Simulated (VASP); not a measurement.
# P2W under strain, part 4 of 4

Aim: follow the pressure of P2W through compression, expansion and shear. All runs use PBEsol. Left out of this account: 1 further run (fields: a reference on another mesh). The start is a cell from a database of measured crystal structures.

VASP 6.6.1; PBEsol; plane waves and PAW (P, W).

Still holding for the runs below: Spin-orbit coupling is off here; with elements this heavy it splits and shifts levels by tenths of an eV or more.

So far, pressure (GPa): step 2 (bands, cell as listed) -2.71; step 3 (cell volume +4.0 %) -10.3; step 4 (cell volume +8.0 %) -16.4; step 5 (bands, sheared, principal strains -0.9, -0.3, +1.2 %) -2.90; step 6 (cell volume -4.0 %) 6.79.

## 7. Bands, volume times 0.92

The cell is scaled evenly once more. A prediction first. A parabola through the 4 pressures of evenly scaled cells so far, P = -2.68 -213.2 t +458 t² GPa with t = ln(V/V₁) and V₁ the volume at scale 1, gives 18.28 GPa at t = -0.0834.

Contents of INCAR:

```
SYSTEM = P2W
PREC = Accurate
ENCUT = 400
EDIFF = 1E-06
NELM = 100
ISMEAR = -1
SIGMA = 0.05
LREAL = .FALSE.
ALGO = Normal
GGA = PS
NBANDS = 32
LASPH = .TRUE.
LORBIT = 11
LWAVE = .FALSE.
LCHARG = .FALSE.
KPAR = 4
```

Contents of POSCAR:

```
P2W
1.0
    0.0000000000     -3.0811614015      0.0000000000
   -4.1335025114      1.5405807007      0.0000000000
   -0.5725236484      1.5405807007     -6.3282388449
P W
4 2
Direct
    0.8620000000      0.7481000000      0.9759000000
    0.1380000000      0.2519000000      0.0241000000
    0.4012000000      0.1992000000      0.6032000000
    0.5988000000      0.8008000000      0.3968000000
    0.1582000000      0.6099000000      0.7065000000
    0.8418000000      0.3901000000      0.2935000000
```

Contents of KPOINTS:

```
Automatic mesh
0
Gamma
10 10 10
0 0 0
```

Contents of KPOINTS_OPT:

```
Line mode
16
Line-mode
Reciprocal
  0.00000000  -0.50000000   0.00000000 X
  0.00000000   0.00000000   0.00000000 GAMMA

  0.00000000   0.00000000   0.00000000 GAMMA
  0.00000000   0.00000000  -0.50000000 Y

  0.00000000  -0.50000000  -0.50000000 L
  0.00000000   0.00000000   0.00000000 GAMMA

  0.00000000   0.00000000   0.00000000 GAMMA
  0.50000000   0.00000000   0.00000000 Z

  0.50000000  -0.50000000   0.00000000 N
  0.00000000   0.00000000   0.00000000 GAMMA

  0.00000000   0.00000000   0.00000000 GAMMA
  0.50000000   0.00000000  -0.50000000 M

  0.50000000  -0.50000000  -0.50000000 R
  0.00000000   0.00000000   0.00000000 GAMMA
```

The projector-augmented-wave data sets are P and W (PBE family, release 64).

Launch:

```
$ mpirun -np 4 vasp_std
```

The program printed:

```text
[... set-up lines as in an earlier step ...]
 entering main loop
       N       E                     dE             d eps       ncg     rms          rms(c)
DAV:   1     0.757231666104E+02    0.75723E+02   -0.11432E+04 18048   0.724E+02
DAV:   2    -0.486170075246E+02   -0.12434E+03   -0.11496E+03 21560   0.182E+02
DAV:   3    -0.548249025783E+02   -0.62079E+01   -0.60474E+01 24224   0.367E+01
DAV:   4    -0.548989541535E+02   -0.74052E-01   -0.73940E-01 21896   0.462E+00
DAV:   5    -0.549000932457E+02   -0.11391E-02   -0.11388E-02 24336   0.518E-01    0.443E+01
DAV:   6    -0.536581870869E+02    0.12419E+01   -0.15877E+00 26168   0.702E+00    0.202E+01
DAV:   7    -0.533870467284E+02    0.27114E+00   -0.47625E-01 23416   0.425E+00    0.909E+00
DAV:   8    -0.533256854276E+02    0.61361E-01   -0.10144E-01 24312   0.206E+00    0.619E-01
DAV:   9    -0.533250207605E+02    0.66467E-03   -0.16457E-02 21848   0.604E-01    0.544E-01
DAV:  10    -0.533246614956E+02    0.35926E-03   -0.16858E-03 23992   0.180E-01    0.258E-01
DAV:  11    -0.533245986045E+02    0.62891E-04   -0.22568E-04 23376   0.749E-02    0.811E-02
DAV:  12    -0.533246049459E+02   -0.63414E-05   -0.54392E-05 23744   0.340E-02    0.226E-02
DAV:  13    -0.533246017585E+02    0.31875E-05   -0.59351E-06 22952   0.127E-02    0.102E-02
DAV:  14    -0.533246014230E+02    0.33548E-06   -0.81387E-07 14264   0.376E-03
   1 F= -.53324601E+02 E0= -.53319113E+02  d E =-.109764E-01
 Start KPOINTS_OPT (optional k-point list driver)
k-point batch [1-112\112]
       N       E                     dE             ncg
DAV:   1     0.389549901477E+05   -0.17857E+05     7168
DAV:   2     0.249860746819E+05   -0.13969E+05     8544
DAV:   3     0.242812744060E+05   -0.70480E+03     9496
DAV:   4     0.242731021577E+05   -0.81722E+01     8720
DAV:   5     0.242729758062E+05   -0.12635E+00     9576
DAV:   6     0.242729725340E+05   -0.32722E-02     8752
DAV:   7     0.242729724256E+05   -0.10837E-03     8880
DAV:   8     0.242729724212E+05   -0.44528E-05     6792
DAV:   9     0.242729724208E+05   -0.37327E-06     6216
```

Run time: 67 s. Hardware: 4 MPI ranks of Intel Xeon 6975P-C (Granite Rapids), shared host; peak memory 2.8 GiB; 4.4 min of CPU time.

Parts of OUTCAR (step 7):

```text
   ENCUT  =  400.0 eV  29.40 Ry    5.42 a.u.   5.02  7.19 10.66*2*pi/ulx,y,z

   NELECT =      32.0000    total number of electrons

 E-fermi :  10.4917

 k-point     1 :       0.0000    0.0000    0.0000
  band No.  band energies     occupation
    ...
     12       7.2414      2.00000
     13       8.0124      2.00000
     14       8.1937      2.00000
     15       8.7202      2.00000
     16      10.0898      1.99935
     17      11.0736      0.00002
     18      11.7210      0.00000
     19      12.4181      0.00000
     20      13.6905      0.00000
     21      14.7077      0.00000
    ...

  Total        9.8233662      7.8991787     10.4395549      0.0000000      0.0000000      0.1390429
  in kB      195.2789365    157.0279663    207.5281663      0.0000000      0.0000000      2.7640381
  external PRESSURE =     186.6116897 kB  Pullay stress =       0.0000000 kB

 POSITION                                       TOTAL-FORCE (eV/Angst)
 -----------------------------------------------------------------------------------
     -3.65100     -0.00000     -6.17573        -0.142249     -0.000000     -0.147198
     -1.05503     -0.00000     -0.15251         0.142249      0.000000      0.147198
     -1.16874     -0.00000     -3.81719         0.614628      0.000000      0.041395
     -3.53729     -0.00000     -2.51105        -0.614628     -0.000000     -0.041395
     -2.92551      1.54058     -4.47090        -0.353536     -0.000000      0.239240
     -1.78052     -1.54058     -1.85734         0.353536      0.000000     -0.239240
 -----------------------------------------------------------------------------------
    total drift:                                0.000000     -0.000000     -0.000000

  FREE ENERGIE OF THE ION-ELECTRON SYSTEM (eV)
  ---------------------------------------------------
  free  energy   TOTEN  =       -53.3246014230 eV

  energy  without entropy=      -53.3136250679  energy(sigma->0) =      -53.31911325

[... 3 parts as in an earlier step ...]

[... 13 further parts left out ...]
```

Numbers from this step:

- free energy (TOTEN): -53.3246 eV
- energy at zero smearing: -53.3191 eV
- Fermi energy: 10.49 eV
- pressure: 18.66 GPa

The electronic bands at the labelled points (eV, zero at the Fermi level; # counts the bands kept):

```
          point    #10    #11    #12    #13    #14   #15   #16   #17
              X  -2.06  -1.95  -1.07  -0.50   0.69  1.25  1.46  2.52
0.53 of the way  -2.42  -2.18  -1.98  -0.27   1.08  1.48  1.67  2.68
              Γ  -2.48  -2.30  -1.77  -0.40   0.58  1.23  1.93  3.20
0.53 of the way  -2.43  -2.32  -1.86  -0.28   0.87  1.21  2.23  3.36
              Y  -3.10  -1.60  -1.56  -1.10   1.68  2.06  2.28  2.49
      jump to L  -1.96  -1.26  -1.08  -0.46  -0.34  1.72  2.26  2.29
0.47 of the way  -2.31  -2.17  -2.06   0.05   0.77  1.35  1.59  2.14
              Γ  -2.48  -2.30  -1.77  -0.40   0.58  1.23  1.93  3.20
0.53 of the way  -3.40  -2.87  -2.28  -0.06   0.09  1.71  2.43  2.65
              Z  -3.81  -3.02  -2.09   0.39   1.73  1.87  2.35  2.69
      jump to N  -3.19  -2.85  -1.95  -1.07   0.87  1.50  2.48  3.29
0.47 of the way  -3.42  -3.00  -2.49  -0.52   0.60  1.52  2.42  3.02
              Γ  -2.48  -2.30  -1.77  -0.40   0.58  1.23  1.93  3.20
0.47 of the way  -3.36  -2.97  -2.36  -0.43   0.55  1.41  2.56  3.20
              M  -3.19  -2.85  -1.95  -1.07   0.87  1.50  2.48  3.29
      jump to R  -3.81  -3.02  -2.09   0.39   1.73  1.87  2.35  2.69
0.47 of the way  -3.40  -2.87  -2.28  -0.06   0.09  1.71  2.43  2.65
              Γ  -2.48  -2.30  -1.77  -0.40   0.58  1.23  1.93  3.20
```

Of the projections kept (P, W), the largest for each band there; the rest of the weight can lie on other orbitals:

```
point     #10     #11     #12     #13     #14     #15     #16     #17
    X  W 0.72  P 0.58  W 0.81  W 0.90  W 0.51  W 0.64  P 0.59  P 0.57
    Γ  W 0.63  W 0.66  W 0.54  W 0.94  W 0.65  P 0.75  W 0.52  W 0.70
    Y  W 0.67  W 0.68  W 0.56  W 0.71  W 0.68  W 0.51  W 0.55  W 0.55
    L  P 0.77  W 0.79  W 0.78  W 0.87  W 0.98  W 0.56  P 0.71  P 0.62
    Γ  W 0.63  W 0.66  W 0.54  W 0.94  W 0.65  P 0.75  W 0.52  W 0.70
    Z  W 0.73  W 0.74  W 0.64  W 0.83  W 0.57  P 0.71  W 0.61  W 0.82
```

Force by atom:

```
atom  x (eV/Å)  y (eV/Å)  z (eV/Å)   size
  P1    -0.142     0.000    -0.147  0.205
  P2     0.142     0.000     0.147  0.205
  P3     0.615     0.000     0.041  0.616
  P4    -0.615     0.000    -0.041  0.616
  W5    -0.354     0.000     0.239  0.427
  W6     0.354     0.000    -0.239  0.427
```

 The pressure is 18.66 GPa. The parabola predicted 18.28 GPa, -0.38 GPa off.

## 8. Bands, atoms displaced by up to 0.09 Å

The atoms are moved off their sites at random, as a crude picture of disorder.

INCAR is that of step 7.

Contents of POSCAR:

```
P2W
1.0
    0.0000000000     -3.1680000000      0.0000000000
   -4.2500000000      1.5840000000      0.0000000000
   -0.5886594961      1.5840000000     -6.5065921737
P W
4 2
Direct
    0.8660950000      0.7581850000      0.9720320000
    0.1345690000      0.2558330000      0.0255620000
    0.4260710000      0.2105640000      0.5990320000
    0.5998600000      0.8050360000      0.3911720000
    0.1642360000      0.6005840000      0.7104260000
    0.8349080000      0.3792060000      0.2954240000
```

KPOINTS is that of step 7.

KPOINTS_OPT is that of step 7.

Launch:

```
$ mpirun -np 4 vasp_std
```

The program printed:

```text
[... set-up lines as in an earlier step ...]
 entering main loop
       N       E                     dE             d eps       ncg     rms          rms(c)
DAV:   1     0.710067452648E+02    0.71007E+02   -0.11263E+04 32256   0.718E+02
DAV:   2    -0.489506340644E+02   -0.11996E+03   -0.11058E+03 38568   0.176E+02
DAV:   3    -0.552071089685E+02   -0.62565E+01   -0.60754E+01 43224   0.362E+01
DAV:   4    -0.552873711237E+02   -0.80262E-01   -0.80116E-01 39136   0.472E+00
DAV:   5    -0.552886553388E+02   -0.12842E-02   -0.12839E-02 43480   0.545E-01    0.380E+01
DAV:   6    -0.538417524153E+02    0.14469E+01   -0.23450E+00 46960   0.866E+00    0.155E+01
DAV:   7    -0.535897429987E+02    0.25201E+00   -0.72816E-01 41984   0.558E+00    0.984E+00
DAV:   8    -0.534750233579E+02    0.11472E+00   -0.14233E-01 42920   0.251E+00    0.705E-01
DAV:   9    -0.534748893902E+02    0.13397E-03   -0.27320E-02 39560   0.802E-01    0.609E-01
DAV:  10    -0.534744340316E+02    0.45536E-03   -0.20622E-03 43296   0.265E-01    0.381E-01
DAV:  11    -0.534743116275E+02    0.12240E-03   -0.87115E-04 42824   0.160E-01    0.130E-01
DAV:  12    -0.534742425337E+02    0.69094E-04   -0.22831E-04 43776   0.950E-02    0.627E-02
DAV:  13    -0.534742465867E+02   -0.40531E-05   -0.28220E-05 39008   0.251E-02    0.180E-02
DAV:  14    -0.534742443779E+02    0.22088E-05   -0.22073E-06 36400   0.822E-03    0.979E-03
DAV:  15    -0.534742441410E+02    0.23690E-06   -0.58259E-07 25232   0.498E-03
   1 F= -.53474244E+02 E0= -.53467797E+02  d E =-.128946E-01
 Start KPOINTS_OPT (optional k-point list driver)
k-point batch [1-112\112]
       N       E                     dE             ncg
DAV:   1     0.473820748734E+05   -0.18746E+05     7168
DAV:   2     0.338930087791E+05   -0.13489E+05     8632
DAV:   3     0.331920933242E+05   -0.70092E+03     9464
DAV:   4     0.331835703532E+05   -0.85230E+01     8536
DAV:   5     0.331834355081E+05   -0.13485E+00     9568
DAV:   6     0.331834319608E+05   -0.35474E-02     8632
DAV:   7     0.331834318442E+05   -0.11654E-03     9048
DAV:   8     0.331834318394E+05   -0.47697E-05     6744
DAV:   9     0.331834318391E+05   -0.34564E-06     6240
```

The job ended after 1.8 min (4 MPI ranks; peak memory 4.7 GiB; 7.2 min of CPU time).

Parts of OUTCAR (step 8):

```text
   NELECT =      32.0000    total number of electrons

 E-fermi :   9.3536

 k-point     1 :       0.0000    0.0000    0.0000
  band No.  band energies     occupation
    ...
     12       6.4536      2.00000
     13       7.0246      2.00000
     14       7.2141      2.00000
     15       7.7437      2.00000
     16       9.0480      1.99558
     17       9.7687      0.00050
     18      10.3264      0.00000
     19      11.0850      0.00000
     20      12.4081      0.00000
     21      12.9522      0.00000
    ...

  Total       -0.8849068     -1.0266640     -0.7457738      0.0134872      0.2027536      0.3569045
  in kB      -16.1837964    -18.7763531    -13.6392345      0.2466627      3.7081002      6.5273206
  external PRESSURE =     -16.1997947 kB  Pullay stress =       0.0000000 kB

 POSITION                                       TOTAL-FORCE (eV/Angst)
 -----------------------------------------------------------------------------------
     -3.79448     -0.00313     -6.32462         0.720523     -0.090743     -0.413464
     -1.10234      0.01942     -0.16632         0.083123     -0.219997      0.015305
     -1.24752     -0.06739     -3.89766         1.304047      0.512778     -0.312126
     -3.65167     -0.00556     -2.54520         0.720867      0.047757     -0.610447
     -2.97068      1.55634     -4.62245        -1.394468      0.004115      0.878977
     -1.78553     -1.57637     -1.92220        -1.434093     -0.253910      0.441756
 -----------------------------------------------------------------------------------
    total drift:                               -0.000092     -0.000050     -0.000032

  FREE ENERGIE OF THE ION-ELECTRON SYSTEM (eV)
  ---------------------------------------------------
  free  energy   TOTEN  =       -53.4742441410 eV

  energy  without entropy=      -53.4613495287  energy(sigma->0) =      -53.46779683

[... 5 parts as in an earlier step ...]

[... 12 further parts left out ...]
```

This step gave:

- SCF cycles: 15
- irreducible k-points: 504
- symmetry operations: 1
- free energy (TOTEN): -53.4742 eV
- energy at zero smearing: -53.4678 eV
- Fermi energy: 9.354 eV
- pressure: -1.620 GPa

Electronic bands along the path, in eV, zero at the Fermi level; # counts the bands kept:

```
          point    #10    #11    #12    #13    #14   #15   #16   #17
              X  -1.97  -1.86  -0.99  -0.43   0.61  1.07  1.15  2.16
0.47 of the way  -2.25  -1.94  -1.87  -0.18   0.82  1.19  1.43  2.37
              Γ  -2.33  -2.14  -1.61  -0.31   0.42  0.97  1.73  3.05
0.53 of the way  -2.24  -2.16  -1.78  -0.30   0.78  0.97  1.96  3.04
              Y  -2.82  -1.56  -1.44  -1.10   1.51  1.67  1.99  2.26
      jump to L  -1.88  -1.17  -1.04  -0.50  -0.24  1.55  1.72  2.35
0.53 of the way  -2.22  -2.10  -1.80   0.00   0.85  0.95  1.41  2.05
              Γ  -2.33  -2.14  -1.61  -0.31   0.42  0.97  1.73  3.05
0.47 of the way  -3.07  -2.61  -1.95  -0.14   0.10  1.35  2.12  2.68
              Z  -3.48  -2.69  -1.97   0.36   1.37  1.84  2.03  2.48
      jump to N  -2.90  -2.85  -1.85  -0.92   0.79  1.51  2.14  2.84
0.47 of the way  -3.22  -2.75  -2.33  -0.50   0.52  1.31  2.07  2.74
              Γ  -2.33  -2.14  -1.61  -0.31   0.42  0.97  1.73  3.05
0.47 of the way  -3.14  -2.73  -2.25  -0.32   0.43  1.19  2.20  2.92
              M  -2.90  -2.72  -1.85  -0.87   0.62  1.45  2.13  2.80
      jump to R  -3.52  -2.67  -1.99   0.29   1.40  1.95  2.07  2.55
0.53 of the way  -3.22  -2.58  -1.95  -0.14   0.03  1.44  2.07  2.72
              Γ  -2.33  -2.14  -1.61  -0.31   0.42  0.97  1.73  3.05
```

Of the projections kept (P, W), the largest for each band there; the rest of the weight can lie on other orbitals:

```
point     #10     #11     #12     #13     #14     #15     #16     #17
    X  P 0.53  W 0.72  W 0.81  W 0.89  W 0.51  W 0.62  P 0.56  W 0.52
    Γ  W 0.65  W 0.71  W 0.53  W 0.95  W 0.69  P 0.74  W 0.57  W 0.69
    Y  W 0.68  W 0.55  W 0.68  W 0.70  W 0.67  W 0.57  W 0.59  W 0.57
    L  P 0.74  W 0.78  W 0.79  W 0.88  W 0.96  W 0.55  P 0.56  P 0.69
    Γ  W 0.65  W 0.71  W 0.53  W 0.95  W 0.69  P 0.74  W 0.57  W 0.69
    Z  W 0.72  W 0.75  W 0.65  W 0.83  P 0.53  W 0.60  W 0.57  W 0.83
```

Force by atom:

```
atom  x (eV/Å)  y (eV/Å)  z (eV/Å)  size
  P1      0.72     -0.09     -0.41  0.84
  P2      0.08     -0.22      0.02  0.24
  P3      1.30      0.51     -0.31  1.44
  P4      0.72      0.05     -0.61  0.95
  W5     -1.39      0.00      0.88  1.65
  W6     -1.43     -0.25      0.44  1.52
```

 The pressure is -1.62 GPa, and the symmetry operations fall from 4 to 1.

## 9. The runs together

| cell | mesh | pressure (GPa) | gap (eV) |
| --- | --- | --- | --- |
| cell as listed | 10×10×10 | -2.71 | none |
| volume times 1.04 | 10×10×10 | -10.31 | none |
| volume times 1.08 | 10×10×10 | -16.39 | none |
| sheared, principal strains -0.9, -0.3, +1.2 % | 10×10×10 | -2.90 | none |
| volume times 0.96 | 10×10×10 | 6.79 | none |
| volume times 0.92 | 10×10×10 | 18.66 | none |
| atoms displaced by up to 0.09 Å | 10×10×10 | -1.62 | none |

## 10. Outcome

```json
{
 "pressure, cell as listed": "-2.71 GPa",
 "pressure, volume times 1.04": "-10.3 GPa",
 "pressure, volume times 1.08": "-16.4 GPa",
 "pressure, sheared, principal strains -0.9, -0.3, +1.2 %": "-2.90 GPa",
 "pressure, volume times 0.96": "6.79 GPa",
 "pressure, volume times 0.92": "18.7 GPa",
 "pressure, atoms displaced by up to 0.09 Å": "-1.62 GPa",
 "bulk modulus at the listed volume, shape and positions held": "215 GPa"
}
```

What this shows: The slope of pressure against ln V at the listed volume gives a bulk modulus of 215 GPa at fixed shape and positions, an upper bound since the atoms bear forces. The atoms were not relaxed in the changed cells. Spin-orbit coupling is left out, and with elements this heavy it would split and shift bands near the Fermi level.

[Lines on the potential files, build, host, timing and source positions are cut from VASP's logs without a mark.]

[Logs are printed without paths, hosts, clocks, repeated set-up lines and the standing remarks that a program may print on its own settings, such as how far it seeks lower states.]

[Hosts, paths, dates, database ids (printed as entryN), source tags and the programs' standing remarks are cut or masked in the printed files.]

[A measured line is paired with the nearest computed mode of its activity, which favours agreement.]

[In band tables of VASP the shares of atoms and orbitals are scaled to a sum of 1 inside the atoms' spheres.]
